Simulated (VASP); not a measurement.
# Mg25H48 (a cell with a defect) in VASP: further runs, part 2 of 2

VASP 6.6.1. Earlier steps stand in the parts before.

**3. Single point, HSE06**

Input file POSCAR:

```
Mg25H48
1.0
    8.9543703100      0.0000000000      0.0000000000
    0.0000000000      8.9543703100      0.0000000000
    0.0000000000      0.0000000000      9.0232221000
Mg H
25 48
Direct
    0.2417680900      0.2547510400      0.1671686500
    0.0029187300     -0.0232856500      0.0061626400
    0.2417042600      0.2546981000      0.4993580000
   -0.0036391000      0.0051136500      0.3331910400
   -0.0023021700      0.2528713800      0.8333295800
    0.0029099100     -0.0233016700      0.6601552500
    0.2538664700      0.7530952600      0.1705518200
   -0.0074785900      0.5291258300      0.0062862500
    0.2537888300      0.7529825000      0.4957571600
   -0.0009976600      0.5002615700      0.3332480100
    0.2515392900      0.7506636700      0.8332355100
   -0.0074039100      0.5288610500      0.6602313400
    0.7535862100      0.2507455100      0.1670576700
    0.4971488500     -0.0068169600      0.0053722200
    0.7535289800      0.2507207700      0.4992074600
    0.4937206900      0.0098986300      0.3331947100
    0.6922915600      0.2327383700      0.8331495700
    0.4971390100     -0.0069179900      0.6609586300
    0.7415650800      0.7525208300      0.1706318600
    0.4981682500      0.5124571100      0.0055702300
    0.7415324400      0.7524291300      0.4959210400
    0.5016562600      0.4955950300      0.3332312200
    0.7439402700      0.7549497900      0.8331580300
    0.4981231100      0.5123948700      0.6609458300
    0.3035107200      0.2730285400      0.8332466000
    0.3503020400      0.3563892500      0.0133455200
    0.3891044200      0.0972705300      0.1624098500
    0.1406069100      0.1652937300     -0.0252566000
    0.0894742200      0.4065872700      0.1574155400
    0.3450165800      0.3483578500      0.3333321600
    0.3891011900      0.0973598300      0.5041277600
    0.1416138400      0.1625742900      0.3330620700
    0.0899827800      0.4068061400      0.5087515600
    0.3503689300      0.3562246500      0.6533199500
    0.4252461200      0.1071933300      0.8332137200
    0.1403117300      0.1655422300      0.6914562100
    0.1114194100      0.4256714300      0.8331926500
    0.3475166600      0.8465219800     -0.0023300700
    0.4011921700      0.5997408100      0.1709436800
    0.1471516900      0.6683304400      0.0025516700
    0.1072032700      0.9097709600      0.1724451300
    0.3495878100      0.8510649600      0.3332846200
    0.4009505200      0.5994269800      0.4956350900
    0.1482953600      0.6547488300      0.3330236100
    0.1068380800      0.9094508000      0.4937350800
    0.3476064600      0.8463893500      0.6687749800
    0.3920308800      0.5912094700      0.8333438300
    0.1469045900      0.6683616200      0.6637865200
    0.1007567900      0.9045664200      0.8331461500
    0.8548492800      0.3400730600     -0.0251677400
    0.9053154900      0.0986666400      0.1576921900
    0.6447940200      0.1495012000      0.0128862000
    0.6062476600      0.4081270400      0.1622835500
    0.8537340800      0.3428455000      0.3333277000
    0.9058211300      0.0989892800      0.5089060500
    0.6502604200      0.1572099200      0.3330593000
    0.6062768300      0.4082408200      0.5040428400
    0.8546521700      0.3401918400      0.6918695900
    0.8840578900      0.0798710900      0.8332891600
    0.6449320600      0.1492796800      0.6532401300
    0.5692785800      0.3977705400      0.8331789500
    0.8486724200      0.8369716800      0.0026134700
    0.8885939300      0.5960710400      0.1727411100
    0.6479238800      0.6589342400     -0.0024529200
    0.5945527600      0.9062282600      0.1706797500
    0.8471510100      0.8506081200      0.3333864800
    0.8882055700      0.5957110900      0.4940124200
    0.6458327300      0.6544570700      0.3331560400
    0.5942955200      0.9059225900      0.4955793500
    0.8483204800      0.8372545600      0.6638797900
    0.8946115900      0.6008984800      0.8332110600
    0.6479315600      0.6588920200      0.6688364000
    0.6033700800      0.9142860800      0.8331131800
```

Input file INCAR.step1:

```
SYSTEM = Mg25H48
  ALGO = Normal
  EDIFF = 1E-5
  ENCUT = 520
  GGA = PE
  ISIF = 2
  ISMEAR = 0
  LASPH = .True.
  LCHARG = .False.
  LREAL = Auto
  LUSENCCL = .False.
  LWAVE = .True.
  NBANDS = 91
  NELECT = 96.0
  NELM = 80
  PREC = Accurate
  SIGMA = 0.01
```

Input file INCAR.step2:

```
SYSTEM = Mg25H48
  ALGO = Normal
  EDIFF = 1E-6
  ENCUT = 520
  GGA = PE
  HFSCREEN = 0.2079
  ISIF = 2
  ISMEAR = 0
  ISTART = 1
  LASPH = .True.
  LCHARG = .False.
  LHFCALC = .True.
  LREAL = Auto
  LUSENCCL = .False.
  LWAVE = .False.
  NBANDS = 91
  NELECT = 96.0
  NELM = 80
  PREC = Accurate
  PRECFOCK = Fast
  SIGMA = 0.01
```

Input file KPOINTS:

```
Automatic mesh
0
Gamma
  1 1 1
  0.25 0.25 0.25
```

Potentials or basis: VASP PAW PBE potentials, release 64 (Mg, H).

Launch:

```sh
cat potpaw_PBE.64/Mg/POTCAR potpaw_PBE.64/H/POTCAR > POTCAR
cp INCAR.step1 INCAR
mpirun -np 1 vasp_std > vasp.out
cp INCAR.step2 INCAR
mpirun -np 1 vasp_std > vasp.out
```

OUTCAR:

```text
SYSTEM = Mg25H48
   EDIFF = 1E-6
   ENCUT = 520
   GGA = PE
   HFSCREEN = 0.2079
   ISIF = 2
   ISMEAR = 0
   ISTART = 1
   LASPH = .True.
   LHFCALC = .True.
   LREAL = Auto
   NELECT = 96.0
   NELM = 80
   PREC = Accurate
   PRECFOCK = Fast

 ion  position               nearest neighbor table
   1  0.242  0.255  0.167-  26 1.92  29 1.93  32 1.93  27 1.93  30 1.95  28 2.12   3 3.00  25 3.07
                            10 3.44   4 3.47  16 3.48  22 3.51  20 3.57  14 3.58   2 3.59   8 3.62
   2  0.003  0.977  0.006-  62 1.86  41 1.87  49 1.90  51 1.96  59 2.10  28 2.11   5 2.92   4 2.96
                             6 3.12   7 3.36  11 3.39  19 3.42  23 3.43   1 3.59  13 3.62
   3  0.242  0.255  0.499-  34 1.92  33 1.93  31 1.93  32 1.93  30 1.95  36 2.11   1 3.00  25 3.07
                            10 3.44   4 3.47  16 3.49  22 3.51  24 3.57  18 3.58   6 3.59  12 3.62
   4  0.996  0.005  0.333-  32 1.92  66 1.92  45 1.95  41 1.95  51 1.97  55 1.97   6 2.96   2 2.96
                            15 3.44  13 3.44   3 3.47   1 3.47  19 3.53  21 3.53   9 3.54   7 3.54
   5  0.998  0.253  0.833-  37 1.85  59 1.85  50 1.97  28 1.97  36 1.97  58 1.97  17 2.74  25 2.74
                            12 2.92   2 2.92   8 2.93   6 2.93
   6  0.003  0.977  0.660-  70 1.86  45 1.87  49 1.90  55 1.95  59 2.10  36 2.11   5 2.93   4 2.96
                             2 3.12   9 3.36  11 3.39  21 3.42  23 3.43   3 3.59  15 3.62
   7  0.254  0.753  0.171-  39 1.90  42 1.91  41 1.92  40 1.95  44 1.95  38 1.96   9 2.93  11 3.04
                             2 3.36  14 3.40  20 3.41   8 3.42  16 3.47  22 3.52  10 3.53   4 3.54
   8  0.993  0.529  0.006-  40 1.86  63 1.87  71 1.90  29 1.95  37 2.11  50 2.11   5 2.93  10 2.96
                            12 3.12  19 3.35  23 3.39   7 3.42  11 3.43  13 3.59   1 3.62
   9  0.254  0.753  0.496-  43 1.90  42 1.91  45 1.92  48 1.95  44 1.96  46 1.96   7 2.93  11 3.05
                             6 3.36  18 3.40  24 3.41  12 3.42  16 3.47  22 3.52  10 3.53   4 3.54
  10  0.999  0.500  0.333-  54 1.92  44 1.92  63 1.95  67 1.95  33 1.97  29 1.97  12 2.96   8 2.96
                             1 3.44   3 3.44  15 3.47  13 3.47   9 3.53   7 3.53  21 3.55  19 3.55
  11  0.252  0.751  0.833-  47 1.90  38 1.92  46 1.92  49 1.93  40 1.94  48 1.94   7 3.04   9 3.05
                             2 3.39   6 3.39   8 3.43  12 3.43  24 3.44  20 3.44  18 3.46  14 3.46
  12  0.993  0.529  0.660-  48 1.86  67 1.87  71 1.90  33 1.96  37 2.10  58 2.11   5 2.92  10 2.96
[... 373 lines left out ...]
 Gauss-broadening in eV      SIGMA  =   0.01
  energy-cutoff  :      520.00
  volume of cell :      723.49
 maximum number of plane-waves:     19473
 NGX is ok and might be reduce to    70
  NGX = 36; NGY = 36; NGZ = 36

 number of electron      95.9999998 magnetization

 Free energy of the ion-electron system (eV)
  ---------------------------------------------------
  ext. energy  EPLUGINS =         0.00000000
  ---------------------------------------------------
  free energy    TOTEN  =      -244.97696469 eV

  energy without entropy =     -244.97696469  energy(sigma->0) =     -244.97696469

 E-fermi :  -1.0461     XC(G=0):  -7.1234

 val. band max:       -1.0937702902   @ k =   0.2500   0.2500   0.2500
 cond. band min:       3.8224014854   @ k =   0.2500  -0.2500   0.2500
 fundamental gap:      4.9161717756
 Fermi energy:        -1.0461343843

 k-point     1 :       0.2500    0.2500    0.2500
  band No.  band energies     occupation
      1      -8.1153      2.00000
      2      -7.2760      2.00000
      3      -7.1154      2.00000
      4      -7.0157      2.00000
      5      -6.3433      2.00000
      6      -6.1741      2.00000
[... 241 lines left out ...]
     59       5.3182      0.00000
     60       5.3461      0.00000
 [bands above 60 left out]

------------------------ aborting loop because EDIFF is reached ----------------------------------------

  FORCE on cell =-STRESS in cart. coord.  units (eV):
  Direction    XX          YY          ZZ          XY          YZ          ZX
  --------------------------------------------------------------------------------------
  -------------------------------------------------------------------------------------
  Total       -6.1273502     -3.5036069     -7.5095358      1.0721266     -0.0384517     -0.0052001
  in kB      -13.5691153     -7.7587938    -16.6299876      2.3742415     -0.0851519     -0.0115157
  external PRESSURE =     -12.6526322 kB  Pullay stress =       0.0000000 kB

 VOLUME and BASIS-vectors are now :
 -----------------------------------------------------------------------------
  energy-cutoff  :      520.00
  volume of cell :      723.49
      direct lattice vectors                 reciprocal lattice vectors
     8.954370310  0.000000000  0.000000000     0.111677311  0.000000000  0.000000000
     0.000000000  8.954370310  0.000000000     0.000000000  0.111677311  0.000000000
     0.000000000  0.000000000  9.023222100     0.000000000  0.000000000  0.110825156

 POSITION                                       TOTAL-FORCE (eV/Angst)
 -----------------------------------------------------------------------------------
      2.16488      2.28114      1.50840         0.027259      0.023179      0.038930
      0.02614      8.74586      0.05561        -0.019890     -0.025325      0.028803
      2.16431      2.28066      4.50582         0.027726      0.020533     -0.041885
      8.92178      0.04579      3.00646         0.012251     -0.004582     -0.001287
      8.93376      2.26430      7.51932         0.007973     -0.005240     -0.001494
      0.02606      8.74572      5.95673        -0.020313     -0.025829     -0.025662
[... 65 lines left out ...]
      5.80182      5.89996      6.03506        -0.017803     -0.010004      0.006138
      5.40280      8.18686      7.51737        -0.006547     -0.022972      0.003628
 -----------------------------------------------------------------------------------
    total drift:                               -0.012222      0.032747      0.002683

  FREE ENERGIE OF THE ION-ELECTRON SYSTEM (eV)
  ---------------------------------------------------
  free  energy   TOTEN  =      -244.9769646930 eV

  energy  without entropy=     -244.9769646930  energy(sigma->0) =     -244.97696469
```

Run time: 5 min. Hardware: 1 × NVIDIA H100 80GB with 1 thread of Intel Xeon Platinum 8481C at 2.70GHz (Sapphire Rapids), shared host; peak memory 1.6 GiB.

What came out:

```yaml
Free_energy: -244.9770 eV
Largest_force: 0.109 eV/Å
```

Forces in eV/Å, atoms in the order of the input:
```
Mg   0.027  0.023  0.039
Mg  -0.020 -0.025  0.029
Mg   0.028  0.021 -0.042
Mg   0.012 -0.005 -0.001
Mg   0.008 -0.005 -0.001
Mg  -0.020 -0.026 -0.026
Mg   0.007  0.002  0.023
Mg   0.018  0.021  0.024
Mg   0.006  0.001 -0.016
Mg  -0.012  0.006 -0.001
Mg   0.006  0.003 -0.005
Mg   0.017  0.023 -0.028
Mg  -0.029 -0.023  0.039
Mg   0.006 -0.005  0.027
Mg  -0.028 -0.024 -0.036
Mg   0.005 -0.026  0.001
Mg  -0.019  0.010 -0.005
Mg   0.007 -0.003 -0.026
Mg  -0.004 -0.003  0.018
Mg  -0.003  0.003  0.020
Mg  -0.006 -0.004 -0.023
Mg  -0.004  0.025 -0.001
Mg  -0.008 -0.008  0.005
Mg  -0.003  0.004 -0.021
Mg   0.011 -0.009  0.004
H   -0.019 -0.032 -0.051
H    0.003  0.008 -0.001
H   -0.030  0.026 -0.009
H    0.007  0.009  0.015
H   -0.003  0.001 -0.004
H    0.004  0.004 -0.003
H    0.010  0.007  0.006
H   -0.003  0.012 -0.008
H   -0.018 -0.029  0.042
H   -0.049  0.025 -0.002
H   -0.025  0.021  0.013
H   -0.066 -0.082  0.001
H    0.015  0.013 -0.007
H    0.001 -0.004 -0.028
H   -0.020 -0.024 -0.007
H   -0.032  0.005 -0.037
H   -0.014 -0.010 -0.003
H    0.002  0.001  0.024
H    0.000 -0.003  0.004
H   -0.025  0.006  0.042
H    0.010  0.011  0.004
H    0.007  0.022 -0.004
H   -0.014 -0.021  0.011
H   -0.020  0.005  0.000
H    0.030 -0.023 -0.008
H    0.003 -0.011  0.007
H    0.017  0.026 -0.040
H   -0.001 -0.002  0.004
H   -0.008 -0.006 -0.005
H   -0.007 -0.008 -0.015
H   -0.001  0.001  0.004
H    0.000 -0.005  0.000
H    0.035 -0.028  0.005
H    0.069  0.084 -0.001
H    0.017  0.030  0.049
H    0.049 -0.024  0.002
H    0.013  0.019 -0.010
H    0.026 -0.003 -0.042
H   -0.013 -0.008 -0.003
H   -0.005  0.002 -0.024
H   -0.002  0.008 -0.003
H    0.034 -0.003  0.036
H    0.012  0.013  0.003
H   -0.004  0.006  0.027
H    0.019  0.020  0.006
H    0.021 -0.001  0.000
H   -0.018 -0.010  0.006
H   -0.007 -0.023  0.004
```

Caveat: the cell carries a net charge on a neutralising background, which shifts energy and pressure; the cell is charged against a uniform background, so pressure and absolute levels hang on convention; the PAW data sets were made with another functional, which shifts forces and pressure a little.
